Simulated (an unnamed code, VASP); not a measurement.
# AlP: VASP beside the unnamed code, part 2 of 2

One calculation is typed for both programs; each brings its own data sets. How far apart do they land? The structure shown is the end of the unnamed-code relaxation below.

VASP 6.6.1 and the unnamed code.

So far. Step 3 (VASP: single point, LDA, pair 1): The run ends at a pressure of 0.33 GPa.

## 6. VASP: single point, LDA, pair 2 (continued)

Level of this step: LDA; plane waves and PAW (Al, P) (VASP).

Numbers of over 12 decimals in the logs are rounded to 6 here.

OUTCAR, selected parts (step 6):

```text
  Total        0.0137874      0.0137874      0.4151170      0.0000000      0.0000000      0.0000000
  in kB        0.5541924      0.5541924     16.6858063      0.0000000      0.0000000      0.0000000
  external PRESSURE =       5.9313970 kB  Pullay stress =       0.0000000 kB

 POSITION                                       TOTAL-FORCE (eV/Angst)
 -----------------------------------------------------------------------------------
      0.00000      0.00000      0.00000        -0.000000     -0.000000      0.000000
      4.10383      4.10383      3.99392         0.000000      0.000000     -0.000000
 -----------------------------------------------------------------------------------
    total drift:                               -0.000000     -0.000000      0.000000

  FREE ENERGIE OF THE ION-ELECTRON SYSTEM (eV)
  ---------------------------------------------------
  free  energy   TOTEN  =       -11.4091091767 eV

  energy  without entropy=      -11.4091091767  energy(sigma->0) =      -11.40910918

[... 1 part as in an earlier step ...]

[... 2 further parts left out ...]
[key lines of the parts left out:]
E-fermi :   5.3386
```

The run ends at a pressure of 0.59 GPa.

## 7. Differences

Compared:

```csv
quantity,unnamed code,VASP,difference
pressure (GPa),0.54,0.59,-0.05
gap on the k mesh (eV),1.232,1.226,+0.005
```

A gap on the mesh is an upper bound, since the band edges may lie between its points.

## 8. The unnamed code: relaxation, LDA

This run makes the geometry at which the two programs are then compared. The cell compared in this pair holds 39.74 Å³, against 39.86 Å³ for the pair before.

The structure compared here is the end of the unnamed-code relaxation.

File input.yaml:

```yaml
crystal:
  lattice:
    - [0.0, 2.7358871289, 2.6354405446]
    - [2.7358871289, 0.0, 2.6354405446]
    - [2.7358871289, 2.7358871289, 0.0]
  atoms:
    - { symbol: Al, position: [0.0, 0.0, 0.0] }
    - { symbol: P, position: [0.75, 0.75, 0.75] }
  conventional_axes: [[-1, 1, 1], [1, -1, 1], [1, 1, -1]]
kpoints:
  mp_grid: { grid: [12, 12, 12] }
hamiltonian:
  xc: lda
  pseudopotentials: { kind: paw, paw: { folder: soft_1 }, xc_functional: pbe }
scf:
  occupations: { method: gaussian, width: 0.02 }
output:
  forces: true
  stress: true
  eigenvalues: true
relax:
  adjacent_minimum: "off"
  f_tol: 0.001
  max_steps: 60
  cell: { stress_tol: 0.01, fix: [c, angles] }
```

Run with:

```bash
> dft run input.yaml --threads 4 --pin off --max-ram 10240MiB --backend cpu --events-out ev --progress --plain --runs-dir out
```

The log of the run:

```text
[...]
Crystal: 2 atoms, lattice volume = 39.453 Å³
Basis set: ecut = 420 eV, 757 PW (Γ)
Bands: 8, of which v1, the nominal top of the filled ones, is band 4 counted from 1 (3 counted from 0)
Symmetry: 8 space group operations
[...]
k-points: 163 of 1728 (time reversal used)
[...]
P = ⅓ Tr σ = 0.7883 GPa (7.883 kbar)
--- Band table (eV; the first three rows and the last of 163) ---
[...]
--- Relaxed structure (3 steps of the walk, 3 accepted, 1 SCFs on fresh bases) ---
[...]
cell:  # Å, volume = 39.7376 Å³
    - [0, 2.745739, 2.6354405446]
    - [2.745739, 0, 2.6354405446]
    - [2.745739, 2.745739, 0]
  atoms:
    - { symbol: Al, position: [0, 0, 0] }
    - { symbol: P, position: [0.750000, 0.750000, 0.750000] }
[key lines of the parts left out:]
SCF converged after 5 iterations
Free energy (F): -1240.032028 eV
Fermi energy:    5.779247 eV
```

The job ended after 6.3 s (4 threads of Arm Neoverse V2, shared host; peak memory 0.39 GiB).

## 9. VASP: single point, LDA, pair 3

The same cell, functional (in two slightly different forms), mesh and smearing now go to VASP, with its own data sets.

File INCAR:

```
SYSTEM = AlP
PREC = Accurate
ENCUT = 500
EDIFF = 1E-06
NELM = 120
ISMEAR = 0
SIGMA = 0.02
LREAL = .FALSE.
ALGO = Normal
GGA = CA
NBANDS = 10
LORBIT = 11
LWAVE = .FALSE.
LCHARG = .FALSE.
ISIF = 2
LASPH = .TRUE.
GGA_COMPAT = .FALSE.
EFERMI = MIDGAP
KPAR = 2
```

File POSCAR:

```
AlP
1.0
    0.0000000000      2.7457386405      2.6354405446
    2.7457386405      0.0000000000      2.6354405446
    2.7457386405      2.7457386405      0.0000000000
Al P
1 1
Direct
    0.0000000000      0.0000000000      0.0000000000
    0.7500000000      0.7500000000      0.7500000000
```

File KPOINTS:

```
Automatic mesh
0
Gamma
12 12 12
0 0 0
```

Potentials, in the order of the species: Al and P (LDA family, release 64).

Run with:

```bash
> mpirun -np 2 vasp_std
```

The log of the run:

```text
[... set-up lines as in an earlier step ...]
 entering main loop
       N       E                     dE             d eps       ncg     rms          rms(c)
DAV:   1     0.101193120099E+02    0.10119E+02   -0.30883E+03  3292   0.589E+02
DAV:   2    -0.110364140034E+02   -0.21156E+02   -0.20221E+02  4298   0.916E+01
DAV:   3    -0.118401101992E+02   -0.80370E+00   -0.80239E+00  4190   0.179E+01
DAV:   4    -0.118456982881E+02   -0.55881E-02   -0.55875E-02  3972   0.176E+00
[...]
DAV:  10    -0.114039850189E+02   -0.12058E-04   -0.41656E-05  3856   0.366E-02    0.179E-02
DAV:  11    -0.114039871535E+02   -0.21346E-05   -0.48499E-06  3804   0.127E-02    0.138E-02
DAV:  12    -0.114039868919E+02    0.26159E-06   -0.15493E-06  1886   0.548E-03
   1 F= -.11403987E+02 E0= -.11403987E+02  d E =0.000000E+00
```

From OUTCAR (step 9):

```text
  Total        0.0141318      0.0141318      0.5969213      0.0000000     -0.0000000      0.0000000
  in kB        0.5697781      0.5697781     24.0672276      0.0000000     -0.0000000      0.0000000
  external PRESSURE =       8.4022613 kB  Pullay stress =       0.0000000 kB

 POSITION                                       TOTAL-FORCE (eV/Angst)
 -----------------------------------------------------------------------------------
      0.00000      0.00000      0.00000        -0.000000     -0.000000      0.000000
      4.11861      4.11861      3.95316         0.000000      0.000000     -0.000000
 -----------------------------------------------------------------------------------
    total drift:                               -0.000000     -0.000000      0.000000

  FREE ENERGIE OF THE ION-ELECTRON SYSTEM (eV)
  ---------------------------------------------------
  free  energy   TOTEN  =       -11.4039868919 eV

  energy  without entropy=      -11.4039868919  energy(sigma->0) =      -11.40398689

[... 1 part as in an earlier step ...]

[... 2 further parts left out ...]
[key lines of the parts left out:]
E-fermi :   5.3632
```

The run ends at a pressure of 0.84 GPa.

## 10. Comparison

Both answers:

| quantity | unnamed code | VASP | difference |
| --- | --- | --- | --- |
| pressure (GPa) | 0.79 | 0.84 | -0.05 |
| gap on the k mesh (eV) | 1.141 | 1.135 | +0.006 |

A gap on the mesh is an upper bound, since the band edges may lie between its points.

## 11. Outcome

| Quantity | Value |
| --- | --- |
| difference in gap on the k mesh (single point, LDA, pair 1) | 0.0050 eV |
| difference in gap on the k mesh (single point, LDA, pair 2) | 0.0054 eV |
| difference in gap on the k mesh (single point, LDA, pair 3) | 0.0056 eV |

The difference in gap on the k mesh is 0.0056 eV (single point, LDA, pair 3), within the 0.08 eV picked in this series as the mark of a large difference. 5 further pairs of this series are not shown here. Such differences can come from data sets, numerical settings and the points named under the comparisons, not from the functional's error against experiment.

[Lines on the potential files, build, host, timing and source positions are cut from VASP's logs without a mark.]

[Logs are printed without paths, hosts, clocks, repeated set-up lines and the standing remarks that a program may print on its own settings, such as how far it seeks lower states.]

[Hosts, paths, dates, database ids (printed as entryN), source tags and the programs' standing remarks are cut or masked in the printed files.]

[VASP runs that did not converge can be left out without a line of their own.]
